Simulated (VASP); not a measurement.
# Lattice of VClO, functional by functional

Which functional gives which lattice for VClO? The starting structure is a measured crystal structure from the Crystallography Open Database. The first relaxation on each setting starts from this cell expanded by 3 % in volume.

Program: VASP 6.6.1. Level of theory: Kohn-Sham DFT with plane waves and PAW; PBEsol, LDA and PBE. Results are calculated unless marked as measured.

### Step 1. Set-up

Symmetry: Pmmn, No. 59, orthorhombic system. Conventional cell: a = 3.300 Å, b = 3.780 Å, c = 7.910 Å, α = 90.00°, β = 90.00°, γ = 90.00°. Nearest to V lie 4 O at 1.97 to 2.08 Å and 2 Cl at 2.36 Å. Nearest to Cl lie 2 V at 2.36 Å. Nearest to O lie 4 V at 1.97 to 2.08 Å. Farther neighbours and most contacts between anions are not listed.

As a file:

```xyz
6
Lattice="3.3000 0.0000 0.0000 0.0000 3.7800 0.0000 0.0000 0.0000 7.9100" Properties=species:S:1:pos:R:3 pbc="T T T"
V     1.6500    0.0000    7.0019
V     0.0000    1.8900    0.9081
Cl    0.0000    0.0000    5.3163
Cl    1.6500    1.8900    2.5937
O     0.0000    0.0000    0.3623
O     1.6500    1.8900    7.5477
```

### Step 2. Relaxation with PBEsol

PBEsol restores the gradient expansion of exchange and is tuned for the cells of solids. This run starts from the cell of an earlier relaxation, which isn't shown and was stopped at its time limit.

INCAR reads:

```
SYSTEM = VClO
PREC = Accurate
ENCUT = 520
EDIFF = 1E-06
NELM = 100
ISMEAR = 0
SIGMA = 0.05
LREAL = .FALSE.
ALGO = Normal
GGA = PS
NBANDS = 35
ISPIN = 2
MAGMOM = 2 -2 0 0 0 0
LASPH = .TRUE.
LMAXMIX = 4
LORBIT = 11
LWAVE = .FALSE.
LCHARG = .FALSE.
KPAR = 16
IBRION = 2
NSW = 50
ISIF = 3
EDIFFG = -0.006
```

POSCAR reads:

```
VClO
1.0
    3.2840506153      0.0000000000      0.0000000000
    0.0000000000      3.8379782719      0.0000000000
    0.0000000000      0.0000000000      8.4721154947
V Cl O
2 2 2
Direct
    0.5000000000      0.0000000000      0.9189833361
    0.0000000000      0.5000000000      0.0810166639
    0.0000000000      0.0000000000      0.7204804542
    0.5000000000      0.5000000000      0.2795195458
    0.0000000000      0.0000000000      0.0678450410
    0.5000000000      0.5000000000      0.9321549590
```

KPOINTS reads:

```
Automatic mesh
0
Gamma
8 8 4
0 0 0
```

The projector-augmented-wave data sets are V_sv, Cl and O (PBE family, release 64).

The run is started by

```
> mpirun -np 16 vasp_std
```

What it wrote:

```text
[banner, memory and clock lines left out]
running   16 mpi-ranks, on    1 nodes
 distrk:  each k-point on    1 cores,   16 groups
 distr:  one band on    1 cores,    1 groups

 POSCAR found type information on POSCAR V ClO
 POSCAR found :  3 types and       6 ions
|                                                                             |
|           W    W    AA    RRRRR   N    N  II  N    N   GGGG   !!!           |
|           W    W   A  A   R    R  NN   N  II  NN   N  G    G  !!!           |
|           W    W  A    A  R    R  N N  N  II  N N  N  G       !!!           |
|           W WW W  AAAAAA  RRRRR   N  N N  II  N  N N  G  GGG   !            |
|           WW  WW  A    A  R   R   N   NN  II  N   NN  G    G                |
|           W    W  A    A  R    R  N    N  II  N    N   GGGG   !!!           |
|                                                                             |
|     For optimal performance we recommend to set                             |
|       NCORE = 2 up to number-of-cores-per-socket                            |
|     NCORE specifies how many cores store one orbital (NPAR=cpu/NCORE).      |
|     This setting can greatly improve the performance of VASP for DFT.       |
|     The default, NCORE=1 might be grossly inefficient on modern             |
|     multi-core architectures or massively parallel machines. Do your        |
|     Unfortunately you need to use the default for GW and RPA                |
|     calculations (for HF NCORE is supported but not extensively tested      |
|     yet).                                                                   |
|                                                                             |

|                                                                             |
|               ----> ADVICE to this user running VASP <----                  |
|                                                                             |
|     You enforced a specific xc type in the INCAR file but a different       |
|     [... a line on the potential file left out ...]
|     I HOPE YOU KNOW WHAT YOU ARE DOING!                                     |
|                                                                             |

 LDA part: xc-table for (Slater+PW92), standard interpolation
 POSCAR, INCAR and KPOINTS ok, starting setup
 FFT: planning ... GRIDC
 FFT: planning ... GRID_SOFT
 FFT: planning ... GRID
 WAVECAR not read
 entering main loop
       N       E                     dE             d eps       ncg     rms          rms(c)
DAV:   1     0.619732755914E+03    0.61973E+03   -0.29178E+04 11204   0.146E+03
DAV:   2     0.391359610005E+01   -0.61582E+03   -0.59062E+03 11467   0.436E+02
DAV:   3    -0.511220130085E+02   -0.55036E+02   -0.54067E+02 12360   0.133E+02
DAV:   4    -0.524652104993E+02   -0.13432E+01   -0.13392E+01 12614   0.199E+01
DAV:   5    -0.524863569759E+02   -0.21146E-01   -0.21140E-01 12306   0.264E+00    0.374E+01
DAV:   6    -0.456678671187E+02    0.68185E+01   -0.48963E+01 13018   0.567E+01    0.143E+01
DAV:   7    -0.449823588976E+02    0.68551E+00   -0.12583E+01 12983   0.350E+01    0.143E+01
DAV:   8    -0.446085004586E+02    0.37386E+00   -0.17789E+00 11277   0.111E+01    0.274E+00
DAV:   9    -0.446392746698E+02   -0.30774E-01   -0.23135E-01 12450   0.322E+00    0.871E-01
DAV:  10    -0.446377927741E+02    0.14819E-02   -0.32313E-02 11219   0.144E+00    0.485E-01
DAV:  11    -0.446380535385E+02   -0.26076E-03   -0.22116E-03 12575   0.278E-01    0.300E-01
DAV:  12    -0.446380299541E+02    0.23584E-04   -0.15619E-03 11355   0.282E-01    0.109E-01
DAV:  13    -0.446380833859E+02   -0.53432E-04   -0.23482E-04 12850   0.980E-02    0.511E-02
DAV:  14    -0.446381289451E+02   -0.45559E-04   -0.42292E-05 11560   0.387E-02    0.248E-02
DAV:  15    -0.446381668654E+02   -0.37920E-04   -0.33463E-05 11150   0.317E-02    0.143E-02
DAV:  16    -0.446381761845E+02   -0.93191E-05   -0.94648E-06 10287   0.150E-02    0.540E-03
DAV:  17    -0.446381773286E+02   -0.11441E-05   -0.77058E-07  7210   0.580E-03    0.386E-03
DAV:  18    -0.446381778115E+02   -0.48295E-06   -0.50038E-07  6722   0.404E-03
   1 F= -.44638178E+02 E0= -.44636679E+02  d E =-.446382E+02  mag=    -0.0000
[... from here on, the cycles between the ionic steps are left out ...]
   2 F= -.44641268E+02 E0= -.44639871E+02  d E =-.309059E-02  mag=    -0.0000
   3 F= -.44641696E+02 E0= -.44640346E+02  d E =-.351795E-02  mag=     0.0000
   4 F= -.44642741E+02 E0= -.44641419E+02  d E =-.104485E-02  mag=     0.0000
   5 F= -.44642794E+02 E0= -.44641469E+02  d E =-.109867E-02  mag=     0.0000
   6 F= -.44642960E+02 E0= -.44641650E+02  d E =-.165201E-03  mag=     0.0000
   7 F= -.44642961E+02 E0= -.44641650E+02  d E =-.166363E-03  mag=     0.0000
   8 F= -.44643110E+02 E0= -.44641813E+02  d E =-.149493E-03  mag=    -0.0000
   9 F= -.44643188E+02 E0= -.44641914E+02  d E =-.227705E-03  mag=     0.0000
  10 F= -.44643266E+02 E0= -.44641996E+02  d E =-.771750E-04  mag=     0.0000
  11 F= -.44643306E+02 E0= -.44642045E+02  d E =-.117591E-03  mag=     0.0000
  12 F= -.44643415E+02 E0= -.44642156E+02  d E =-.109086E-03  mag=    -0.0000
  13 F= -.44643511E+02 E0= -.44642258E+02  d E =-.205096E-03  mag=     0.0000
  14 F= -.44643549E+02 E0= -.44642296E+02  d E =-.379753E-04  mag=     0.0000
  15 F= -.44643661E+02 E0= -.44642407E+02  d E =-.149528E-03  mag=     0.0000
  16 F= -.44643875E+02 E0= -.44642620E+02  d E =-.363977E-03  mag=    -0.0000
  17 F= -.44644274E+02 E0= -.44643016E+02  d E =-.762665E-03  mag=     0.0000
  18 F= -.44644948E+02 E0= -.44643683E+02  d E =-.143688E-02  mag=     0.0000
  19 F= -.44645854E+02 E0= -.44644571E+02  d E =-.234261E-02  mag=    -0.0000
  20 F= -.44645919E+02 E0= -.44644580E+02  d E =-.240734E-02  mag=     0.0000
  21 F= -.44646159E+02 E0= -.44644815E+02  d E =-.240254E-03  mag=    -0.0000
  22 F= -.44646780E+02 E0= -.44645418E+02  d E =-.861404E-03  mag=     0.0000
  23 F= -.44647610E+02 E0= -.44646212E+02  d E =-.169117E-02  mag=    -0.0000
  24 F= -.44647476E+02 E0= -.44646008E+02  d E =-.155765E-02  mag=    -0.0000
  25 F= -.44647880E+02 E0= -.44646455E+02  d E =-.196110E-02  mag=    -0.0000
  26 F= -.44648762E+02 E0= -.44647339E+02  d E =-.882803E-03  mag=     0.0000
  27 F= -.44650419E+02 E0= -.44648993E+02  d E =-.253930E-02  mag=     0.0000
  28 F= -.44650356E+02 E0= -.44648904E+02  d E =-.247620E-02  mag=     0.0000
  29 F= -.44650969E+02 E0= -.44649533E+02  d E =-.308912E-02  mag=    -0.0000
  30 F= -.44651592E+02 E0= -.44650180E+02  d E =-.623394E-03  mag=     0.0000
  31 F= -.44652006E+02 E0= -.44650626E+02  d E =-.103772E-02  mag=     0.0000
  32 F= -.44652631E+02 E0= -.44651299E+02  d E =-.624439E-03  mag=     0.0000
  33 F= -.44652856E+02 E0= -.44651567E+02  d E =-.849702E-03  mag=     0.0000
  34 F= -.44652866E+02 E0= -.44651589E+02  d E =-.859524E-03  mag=    -0.0000
 curvature:  -2.27 expect dE=-0.155E-03 dE for cont linesearch -0.874E-07
 trial: gam= 0.07466 g(F)=  0.158E-04 g(S)=  0.525E-04 ort = 0.126E-04 (trialstep = 0.799E+00)
 search vector abs. value=  0.932E-04
 bond charge predicted
       N       E                     dE             d eps       ncg     rms          rms(c)
DAV:   1    -0.446529445969E+02   -0.78425E-04   -0.10921E-02 11546   0.118E+00    0.986E-02
DAV:   2    -0.446529179522E+02    0.26645E-04   -0.66197E-04 10512   0.220E-01    0.496E-02
DAV:   3    -0.446528918420E+02    0.26110E-04   -0.71432E-05 11428   0.535E-02    0.229E-02
DAV:   4    -0.446528896544E+02    0.21876E-05   -0.13609E-05 11242   0.310E-02    0.783E-03
DAV:   5    -0.446528892264E+02    0.42803E-06   -0.13258E-06  6758   0.105E-02
  35 F= -.44652889E+02 E0= -.44651614E+02  d E =-.232440E-04  mag=     0.0000
 trial-energy change:   -0.000023  1 .order   -0.000028   -0.000055    0.000000
 step:   0.7957(harm=  0.7974)  dis= 0.00050  next Energy=   -44.652889 (dE=-0.232E-04)
 reached required accuracy - stopping structural energy minimisation
```

Wall time 22 min (16 MPI ranks of AMD EPYC 7R43, shared host); peak memory 8.8 GiB.

The logs omit lines about the potential files and the build; timing stands in the text.

From OUTCAR (step 2):

```text
ion  position               nearest neighbor table
   1  0.500  0.000  0.919-   6 1.92   6 1.92   5 2.07   5 2.07   3 2.35   3 2.35   2 2.87   2 2.87
                             2 2.87   2 2.87
   2  0.000  0.500  0.081-   5 1.92   5 1.92   6 2.07   6 2.07   4 2.35   4 2.35   1 2.87   1 2.87
                             1 2.87   1 2.87
   3  0.000  0.000  0.720-   1 2.35   1 2.35
   4  0.500  0.500  0.280-   2 2.35   2 2.35
   5  0.000  0.000  0.068-   2 1.92   2 1.92   1 2.07   1 2.07
   6  0.500  0.500  0.932-   1 1.92   1 1.92   2 2.07   2 2.07

  LATTYP: Found a simple orthorhombic cell.
 ALAT       =     3.2840506153
 B/A-ratio  =     1.1686720826
 C/A-ratio  =     2.5797761628

 Subroutine GETGRP returns: Found  8 space group operations
 (whereof  4 operations were pure point group operations)

The static configuration has the point symmetry C_2v.
 The point group associated with its full space group is D_2h.

 Found     75 irreducible k-points:

   k-points           NKPTS =     75   k-points in BZ     NKDIM =     75   number of bands    NBANDS=     35

   dimension x,y,z NGX =    24 NGY =   30 NGZ =   64
   dimension x,y,z NGXF=    48 NGYF=   60 NGZF=  128

   ENCUT  =  520.0 eV  38.22 Ry    6.18 a.u.   6.11  7.14 15.75*2*pi/ulx,y,z

   NELECT =      52.0000    total number of electrons

 k-points in reciprocal lattice and weights: Automatic mesh
   0.00000000  0.00000000  0.00000000       0.004
   0.12500000  0.00000000  0.00000000       0.008
   0.25000000  0.00000000  0.00000000       0.008
   0.37500000  0.00000000  0.00000000       0.008
   0.50000000  0.00000000  0.00000000       0.004
   0.00000000  0.12500000  0.00000000       0.008
   0.12500000  0.12500000  0.00000000       0.016
   0.25000000  0.12500000  0.00000000       0.016
   0.37500000  0.12500000  0.00000000       0.016
[...]
0.37500000  0.50000000  0.50000000       0.008
   0.50000000  0.50000000  0.50000000       0.004

 average (electrostatic) potential at core
       1 -76.5240       2 -76.5240       3 -91.5684       4 -91.5684       5 -72.3595
       6 -72.3595

 E-fermi :   4.3925

 spin component 1
 k-point     1 :       0.0000    0.0000    0.0000
  band No.  band energies     occupation
    ...
     22       1.5901      1.00000
     23       1.6596      1.00000
     24       1.8910      1.00000
     25       3.2387      1.00000
     26       3.6301      1.00000
     27       4.4213      0.20730
     28       5.5016      0.00000
     29       5.6114      0.00000
     30       5.6161      0.00000
     31       6.0411      0.00000
    ...

 k-point     2 :       0.1250    0.0000    0.0000
  band No.  band energies     occupation
    ...
     23       1.4285      1.00000
     24       1.6580      1.00000
     25       3.4105      1.00000
     26       3.9307      1.00000
     27       4.2542      0.99995
     28       5.5245      0.00000
     29       5.7254      0.00000
     30       5.7629      0.00000
     31       6.0562      0.00000
     32       6.5039      0.00000
    ...

 k-point     3 :       0.2500    0.0000    0.0000
  band No.  band energies     occupation
    ...
     23       1.3567      1.00000
     24       1.5449      1.00000
     25       3.6647      1.00000
     26       3.8649      1.00000
     27       4.2428      0.99999
     28       5.4686      0.00000
     29       5.8116      0.00000
     30       5.9106      0.00000
     31       6.1832      0.00000
     32       6.4498      0.00000
    ...

 k-point     4 :       0.3750    0.0000    0.0000
  band No.  band energies     occupation
    ...
     23       1.3116      1.00000
     24       1.7258      1.00000
     25       3.4779      1.00000
     26       3.7412      1.00000
     27       4.2997      0.99564
     28       5.4986      0.00000
     29       5.8211      0.00000
     30       5.8834      0.00000
     31       6.2655      0.00000
     32       6.5622      0.00000
    ...

 k-point     5 :       0.5000    0.0000    0.0000
  band No.  band energies     occupation
    ...
     23       1.5624      1.00000
     24       1.6856      1.00000
     25       3.3471      1.00000
     26       3.6914      1.00000
     27       4.2603      0.99991
     28       5.5679      0.00000
     29       5.7831      0.00000
     30       5.9734      0.00000
     31       6.1405      0.00000
     32       6.6660      0.00000
    ...

 k-point     6 :       0.0000    0.1250    0.0000
  band No.  band energies     occupation
    ...
     22       1.4564      1.00000
     23       1.7104      1.00000
     24       1.7807      1.00000
     25       3.5563      1.00000
     26       3.6273      1.00000
     27       4.4582      0.03145
     28       5.5816      0.00000
     29       5.6865      0.00000
     30       5.6904      0.00000
     31       6.3872      0.00000
    ...

  Total        0.0134795     -0.0269227     -0.0191179      0.0000000      0.0000000      0.0000000
  in kB        0.2243104     -0.4480173     -0.3181387      0.0000000      0.0000000      0.0000000
  external PRESSURE =      -0.1806152 kB  Pullay stress =       0.0000000 kB

  energy-cutoff  :      520.00
  volume of cell :       96.28
      direct lattice vectors                 reciprocal lattice vectors
     3.257264413  0.000000000  0.000000000     0.307006086  0.000000000  0.000000000
     0.000000000  3.834901886  0.000000000     0.000000000  0.260762864  0.000000000
     0.000000000  0.000000000  7.707733762     0.000000000  0.000000000  0.129739821

 POSITION                                       TOTAL-FORCE (eV/Angst)
 -----------------------------------------------------------------------------------
      1.62863      0.00000      7.02705         0.000000      0.000000     -0.001926
      0.00000      1.91745      0.68068         0.000000      0.000000      0.001926
      0.00000      0.00000      5.33184         0.000000      0.000000     -0.001285
      1.62863      1.91745      2.37590         0.000000      0.000000      0.001285
      0.00000      0.00000      0.59498         0.000000      0.000000     -0.004671
      1.62863      1.91745      7.11275         0.000000      0.000000      0.004671
 -----------------------------------------------------------------------------------
    total drift:                                0.000000      0.000000     -0.000000

  FREE ENERGIE OF THE ION-ELECTRON SYSTEM (eV)
  ---------------------------------------------------
  free  energy   TOTEN  =       -44.6528892264 eV

  energy  without entropy=      -44.6503396041  energy(sigma->0) =      -44.65161442

 reached required accuracy - stopping structural energy minimisation

 total charge
# of ion       s       p       d       tot
------------------------------------------
    1        2.235   6.253   3.051  11.539
    2        2.235   6.253   3.051  11.539
    3        1.594   3.510   0.000   5.104
    4        1.594   3.510   0.000   5.104
    5        1.560   3.472   0.000   5.032
    6        1.560   3.472   0.000   5.032
--------------------------------------------------
tot         10.777  26.470   6.102  43.350

 magnetization (x)
# of ion       s       p       d       tot
------------------------------------------
    1        0.014   0.014   1.416   1.443
    2       -0.014  -0.014  -1.416  -1.443
    3       -0.000  -0.001   0.000  -0.001
    4        0.000   0.001   0.000   0.001
    5        0.002   0.042   0.000   0.044
    6       -0.002  -0.042   0.000  -0.044
--------------------------------------------------
tot          0.000   0.000   0.000   0.000

[... 1 further part left out ...]
```

CONTCAR:

```
VClO
   1.00000000000000
     3.2572644131075190    0.0000000000000000    0.0000000000000000
     0.0000000000000000    3.8349018860319894    0.0000000000000000
     0.0000000000000000    0.0000000000000000    7.7077337622206281
  V               Cl              O
     2     2     2
Direct
     0.5000000000000000    0.0000000000000000    0.9116883400042921
     0.0000000000000000    0.5000000000000000    0.0883116599957080
     0.0000000000000000    0.0000000000000000    0.6917515176273311
     0.5000000000000000    0.5000000000000000    0.3082484823726689
     0.0000000000000000    0.0000000000000000    0.0771928865360535
     0.5000000000000000    0.5000000000000000    0.9228071134639472
```

Logs of long relaxations may skip ionic steps without a mark.

The PAW data sets were made with PBE, which is usual practice but a small mismatch for other functionals. After so large a change of volume the plane waves of the start cell no longer fit, so the final stress carries a basis-set error. Oxides and halides of V are often magnetic insulators, and a metal at this level, without U or exact exchange, may be an artefact. The run keeps the 8 symmetry operations of its start, so it cannot find a distortion of lower symmetry.

With PBEsol the relaxed cell holds 16.047 Å³ an atom, -2.42 % against the measured cell, with a = 3.257 Å, b = 3.835 Å and c = 7.708 Å.

(Continued in part 2 of 2.)

[Lines on the potential files, build, host, timing and source positions are cut from VASP's logs without a mark.]

[Logs are printed without paths, hosts, clocks, repeated set-up lines and the standing remarks that a program may print on its own settings, such as how far it seeks lower states.]

[Hosts, paths, dates, database ids (printed as entryN), source tags and the programs' standing remarks are cut or masked in the printed files.]
